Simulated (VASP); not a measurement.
# MgRh (Pm-3m) in VASP: further runs, part 2 of 2

VASP 6.6.1. The steps go on from the part before.

**3. Single point, PBEsol+D3(BJ)**

Contents of INCAR:

```
PREC = Accurate
ENCUT = 520
EDIFF = 1E-6
ISMEAR = -1
SIGMA = 0.05
LREAL = F
LASPH = T
NELM = 60
ALGO = Normal
ISIF = 2
LWAVE = F
LCHARG = F
GGA = PS
IVDW = 12
NBANDS = 16
```

Contents of KPOINTS:

```
Automatic mesh
0
Gamma
  12 12 12
```

Contents of POSCAR:

```
MgRh
1.0
    3.0992000000      0.0000000000      0.0000000000
    0.0000000000      3.0992000000      0.0000000000
    0.0000000000      0.0000000000      3.0992000000
Mg Rh
1 1
Direct
    0.0000000000      0.0000000000      0.0000000000
    0.5000000000      0.5000000000      0.5000000000
```

Potentials or basis: VASP PAW PBE potentials, release 64 (Mg, Rh_pv).

Started as:

```
> cat potpaw_PBE.64/Mg/POTCAR potpaw_PBE.64/Rh_pv/POTCAR > POTCAR
> mpirun -np 1 vasp_std > vasp.out
```

OUTCAR:

```text
PREC = Accurate
   ENCUT = 520
   EDIFF = 1E-6
   ISMEAR = -1
   LREAL = F
   LASPH = T
   NELM = 60
   ISIF = 2
   GGA = PS
   IVDW = 12
 IVDW          = 12

 ion  position               nearest neighbor table
   1  0.000  0.000  0.000-   2 2.68   2 2.68   2 2.68   2 2.68   2 2.68   2 2.68   2 2.68   2 2.68

   2  0.500  0.500  0.500-   1 2.68   1 2.68   1 2.68   1 2.68   1 2.68   1 2.68   1 2.68   1 2.68

  LATTYP: Found a simple cubic cell.
 ALAT       =     3.0992000000

  Lattice vectors:

 A1 = (   3.0992000000,   0.0000000000,   0.0000000000)
 A2 = (   0.0000000000,   3.0992000000,   0.0000000000)
 A3 = (   0.0000000000,   0.0000000000,   3.0992000000)

Analysis of symmetry for initial positions (statically):
=====================================================================
 Subroutine PRICEL returns:
 Original cell was already a primitive cell.

 Routine SETGRP: Setting up the symmetry group for a
 simple cubic supercell.

 Subroutine GETGRP returns: Found 48 space group operations
 (whereof 48 operations were pure point group operations)
 out of a pool of 48 trial point group operations.

The static configuration has the point symmetry O_h .

Analysis of symmetry for dynamics (positions and initial velocities):
=====================================================================
 Subroutine PRICEL returns:
 Original cell was already a primitive cell.

 Routine SETGRP: Setting up the symmetry group for a
 simple cubic supercell.

 Subroutine GETGRP returns: Found 48 space group operations
 (whereof 48 operations were pure point group operations)
 out of a pool of 48 trial point group operations.

The dynamic configuration has the point symmetry O_h .

 Subroutine INISYM returns: Found 48 space group operations
 (whereof 48 operations are pure point group operations),
 and found     1 'primitive' translations

----------------------------------------------------------------------------------------

                                     Primitive cell

  volume of cell :      29.7679

  direct lattice vectors                    reciprocal lattice vectors
     3.099200000  0.000000000  0.000000000     0.322663913  0.000000000  0.000000000
     0.000000000  3.099200000  0.000000000     0.000000000  0.322663913  0.000000000
     0.000000000  0.000000000  3.099200000     0.000000000  0.000000000  0.322663913

  length of vectors
     3.099200000  3.099200000  3.099200000     0.322663913  0.322663913  0.322663913

  position of ions in fractional coordinates (direct lattice)
     0.000000000  0.000000000  0.000000000
     0.500000000  0.500000000  0.500000000

  ion indices of the primitive-cell ions
   primitive index   ion index
                 1           1
                 2           2

----------------------------------------------------------------------------------------

 KPOINTS: Automatic mesh

Automatic generation of k-mesh.
 Grid dimensions read from file:
 generate k-points for:   12   12   12

 Generating k-lattice:

  Cartesian coordinates                     Fractional coordinates (reciprocal lattice)
     0.026888659  0.000000000  0.000000000     0.083333333  0.000000000  0.000000000
     0.000000000  0.026888659  0.000000000     0.000000000  0.083333333  0.000000000
     0.000000000  0.000000000  0.026888659     0.000000000  0.000000000  0.083333333

  Length of vectors
     0.026888659  0.026888659  0.026888659

  Shift w.r.t. Gamma in fractional coordinates (k-lattice)
     0.000000000  0.000000000  0.000000000

 Subroutine IBZKPT returns following result:
 ===========================================

 Found     84 irreducible k-points:

 Following reciprocal coordinates:
            Coordinates               Weight
  0.000000  0.000000  0.000000      1.000000
  0.083333  0.000000  0.000000      6.000000
  0.166667  0.000000  0.000000      6.000000
  0.250000  0.000000  0.000000      6.000000
  0.333333  0.000000  0.000000      6.000000
  0.416667  0.000000  0.000000      6.000000
[... 16 lines left out ...]
  0.333333  0.333333  0.000000     12.000000
  0.416667  0.333333  0.000000     24.000000
 [... further k-points ...]
   k-points           NKPTS =     84   k-points in BZ     NKDIM =     84   number of bands    NBANDS=     16
   number of dos      NEDOS =    301   number of ions     NIONS =      2
   total plane-waves  NPLWV =  13824
   dimension x,y,z NGX =    24 NGY =   24 NGZ =   24
   dimension x,y,z NGXF=    48 NGYF=   48 NGZF=   48
   ions per type =               1   1
   NGX,Y,Z   is equivalent  to a cutoff of  12.87, 12.87, 12.87 a.u.
   NGXF,Y,Z  is equivalent  to a cutoff of  25.75, 25.75, 25.75 a.u.
 SYSTEM =  unknown system
   PREC   = accura    normal or accurate (medium, high low for compatibility)
   ISTART =      0    job   : 0-new  1-cont  2-samecut
   ICHARG =      2    charge: 1-file 2-atom 10-const
   ISPIN  =      1    spin polarized calculation?
   LNONCOLLINEAR =      F non collinear calculations
   LSORBIT =      F    spin-orbit coupling
   LASPH  =      T    aspherical Exc in radial PAW
   ENCUT  =  520.0 eV  38.22 Ry    6.18 a.u.   5.76  5.76  5.76*2*pi/ulx,y,z
   NELM   =     60;   NELMIN=  2; NELMDL= -5     # of ELM steps
   EDIFF  = 0.1E-05   stopping-criterion for ELM
   LREAL  =      F    real-space projection
   EDIFFG = 0.1E-04   stopping-criterion for IOM
   NSW    =      0    number of steps for IOM
   IBRION =     -1    ionic relax: 0-MD 1-quasi-New 2-CG
   NFREE  =      0    steps in history (QN), initial steepest desc. (CG)
   ISIF   =      2    stress and relaxation
   ISYM   =      2    0-nonsym 1-usesym 2-fastsym
   POTIM  = 0.5000    time-step for ionic-motion
   TEBEG  =    0.0;   TEEND  =   0.0 temperature during run
   PSTRESS=    0.0 pullay stress
   NELECT =      17.0000    total number of electrons
   NUPDOWN=      -1.0000    fix difference up-down
   EMIN   =  10.00;   EMAX   =-10.00  energy-range for DOS
   EFERMI =   0.00;   METHOD = LEGACY
   ISMEAR =    -1;   SIGMA  =   0.05  broadening in eV -4-tet -1-fermi 0-gaus
   EFERMI_NEDOS =   21; number of points for ismear=-14 and -15
   IALGO  =     38    algorithm
   IMIX   =      4    mixing-type and parameters
     AMIX     =   0.40;   BMIX     =  1.00
     AMIX_MAG =   1.60;   BMIX_MAG =  1.00
  volume/ion in A,a.u.               =      14.88       100.44
  Fermi-wavevector in a.u.,A,eV,Ry     =   1.358235  2.566692 25.100054  1.844802
  Thomas-Fermi vector in A             =   2.485085
   LORBIT       =      0    0 simple, 1 ext, 2 COOP (PROOUT), +10 PAW based schemes
   GGA     = PS    functional components
   LHFCALC =     F    Hartree Fock is set to
   AEXX    =    0.0000 exact exchange contribution
   IVDW    =    12    specifies the selected vdW correction
   LEPSILON=     F    determine dielectric tensor
   LRPA    =     F    only Hartree local field effects (RPA)
 non-spin polarized calculation
  energy-cutoff  :      520.00
  volume of cell :       29.77
 maximum number of plane-waves:       840
 NGX is ok and might be reduce to    24
   NGX = 11   NGY = 11   NGZ = 11

 number of electron      17.0000011 magnetization

 Free energy of the ion-electron system (eV)
  ---------------------------------------------------
  ext. energy  EPLUGINS =         0.00000000
  ---------------------------------------------------
  free energy    TOTEN  =       -10.63927919 eV

  energy without entropy =      -10.63088598  energy(sigma->0) =      -10.63508259

 E-fermi :   6.5988     XC(G=0): -11.8143

 val. band max:        6.5906548898   @ k =   0.5000   0.4167   0.0833
 cond. band min:       6.6323208669   @ k =   0.4167   0.4167   0.1667
 fundamental gap:      0.0416659771
 Fermi energy:         6.5988486935

 k-point     1 :       0.0000    0.0000    0.0000
  band No.  band energies     occupation
      1     -38.5231      2.00000
      2     -38.5231      2.00000
      3     -38.5231      2.00000
      4      -0.4066      2.00000
      5       3.6896      2.00000
      6       3.6896      2.00000
[... 8 lines left out ...]
     15      23.3681      0.00000
     16      26.9517      0.00000
[... 419 lines left out ...]
 k-point    24 :       0.4167    0.3333    0.0000
  band No.  band energies     occupation
      1     -38.6021      2.00000
      2     -38.5839      2.00000
      3     -38.5107      2.00000
      4       2.8999      2.00000
      5       3.7634      2.00000
      6       5.4717      2.00000
[... 8 lines left out ...]
     15      22.3947      0.00000
     16      22.6604      0.00000

 [... further k-points ...]

------------------------ aborting loop because EDIFF is reached ----------------------------------------

 Edisp (eV)   -0.95092

 E8    (eV) :    -0.6368

  FORCE on cell =-STRESS in cart. coord.  units (eV):
  Direction    XX          YY          ZZ          XY          YZ          ZX
  --------------------------------------------------------------------------------------
  -------------------------------------------------------------------------------------
  Total      -1.32274    -1.32274    -1.32274    -0.00000     0.00000     0.00000
  in kB     -71.19262   -71.19262   -71.19262    -0.00000     0.00000     0.00000
  external pressure =      -71.19 kB  Pullay stress =        0.00 kB

 VOLUME and BASIS-vectors are now :
 -----------------------------------------------------------------------------
  energy-cutoff  :      520.00
  volume of cell :       29.77
      direct lattice vectors                 reciprocal lattice vectors
     3.099200000  0.000000000  0.000000000     0.322663913  0.000000000  0.000000000
     0.000000000  3.099200000  0.000000000     0.000000000  0.322663913  0.000000000
     0.000000000  0.000000000  3.099200000     0.000000000  0.000000000  0.322663913

 POSITION                                       TOTAL-FORCE (eV/Angst)
 -----------------------------------------------------------------------------------
      0.00000      0.00000      0.00000         0.000000      0.000000      0.000000
      1.54960      1.54960      1.54960         0.000000      0.000000      0.000000
 -----------------------------------------------------------------------------------
    total drift:                                0.000000     -0.000000     -0.000000

  FREE ENERGIE OF THE ION-ELECTRON SYSTEM (eV)
  ---------------------------------------------------
  free  energy   TOTEN  =       -11.5901974921 eV

  energy  without entropy=      -11.5818042815  energy(sigma->0) =      -11.58600089
```

OSZICAR:

```text
N       E                     dE             d eps       ncg     rms          rms(c)
DAV:   1     0.124270685675E+03    0.12427E+03   -0.10010E+04  2832   0.102E+03
DAV:   2    -0.901222001473E+01   -0.13328E+03   -0.12635E+03  3080   0.296E+02
DAV:   3    -0.109829296495E+02   -0.19707E+01   -0.19646E+01  3184   0.390E+01
DAV:   4    -0.109944204968E+02   -0.11491E-01   -0.11490E-01  3232   0.307E+00
DAV:   5    -0.109945858522E+02   -0.16536E-03   -0.16535E-03  3336   0.380E-01    0.625E+00
DAV:   6    -0.107553362238E+02    0.23925E+00   -0.13797E+00  2800   0.134E+01    0.207E+00
DAV:   7    -0.106529759873E+02    0.10236E+00   -0.19182E-01  2840   0.517E+00    0.123E+00
DAV:   8    -0.106395599091E+02    0.13416E-01   -0.73649E-03  3192   0.672E-01    0.110E-01
DAV:   9    -0.106392977379E+02    0.26217E-03   -0.47620E-04  3320   0.214E-01    0.550E-02
DAV:  10    -0.106392792876E+02    0.18450E-04   -0.14801E-05  3312   0.363E-02    0.249E-03
DAV:  11    -0.106392791933E+02    0.94331E-07   -0.26919E-07  2192   0.439E-03
   1 F= -.11590197E+02 E0= -.11586001E+02  d E =-.839321E-02
```

stdout:

```text
POSCAR found type information on POSCAR MgRh
 POSCAR found :  2 types and       2 ions
 scaLAPACK will be used
 -----------------------------------------------------------------------------
|                                                                             |
|                                                                             |
|     You enforced a specific xc type in the INCAR file but a different       |
|     I HOPE YOU KNOW WHAT YOU ARE DOING!                                     |
|                                                                             |
 -----------------------------------------------------------------------------

 LDA part: xc-table for (Slater+PW92), standard interpolation
 POSCAR, INCAR and KPOINTS ok, starting setup
 FFT: planning ... GRIDC
 FFT: planning ... GRID_SOFT
 FFT: planning ... GRID
 WAVECAR not read
 entering main loop
```

Wall time 36 s (1 thread of AMD EPYC 7R13, shared host); peak memory 0.18 GiB.

Results:

```
Free energy                : -11.5902 eV
Pressure                   : -7.1 GPa
Band gap on the k mesh     : none (metal or under the smearing width)
Dispersion energy per atom : -0.475 eV
```

Levels at points of the mesh, in eV from the Fermi level:
| k point | band 6 | band 7 | band 8 | band 9 | band 10 | band 11 | band 12 | band 13 |
| --- | --- | --- | --- | --- | --- | --- | --- | --- |
| (0.00, 0.00, 0.00) | -2.91 | -0.19 | -0.19 | -0.19 | 8.31 | 8.31 | 8.31 | 11.47 |
| (0.50, 0.00, 0.00) | -2.41 | -1.23 | -1.23 | -0.05 | 1.70 | 9.25 | 11.73 | 11.73 |
| (0.50, 0.50, 0.00) | -1.08 | -1.08 | 0.68 | 0.69 | 0.69 | 4.54 | 7.38 | 14.51 |
| (0.50, 0.50, 0.50) | -3.10 | 0.74 | 0.74 | 4.56 | 4.56 | 4.56 | 7.52 | 9.17 |

Caveat: three body term missing; the PAW data sets were made with another functional, which shifts forces and pressure a little; pairwise dispersion overbinds metals, which lowers pressure and volume.
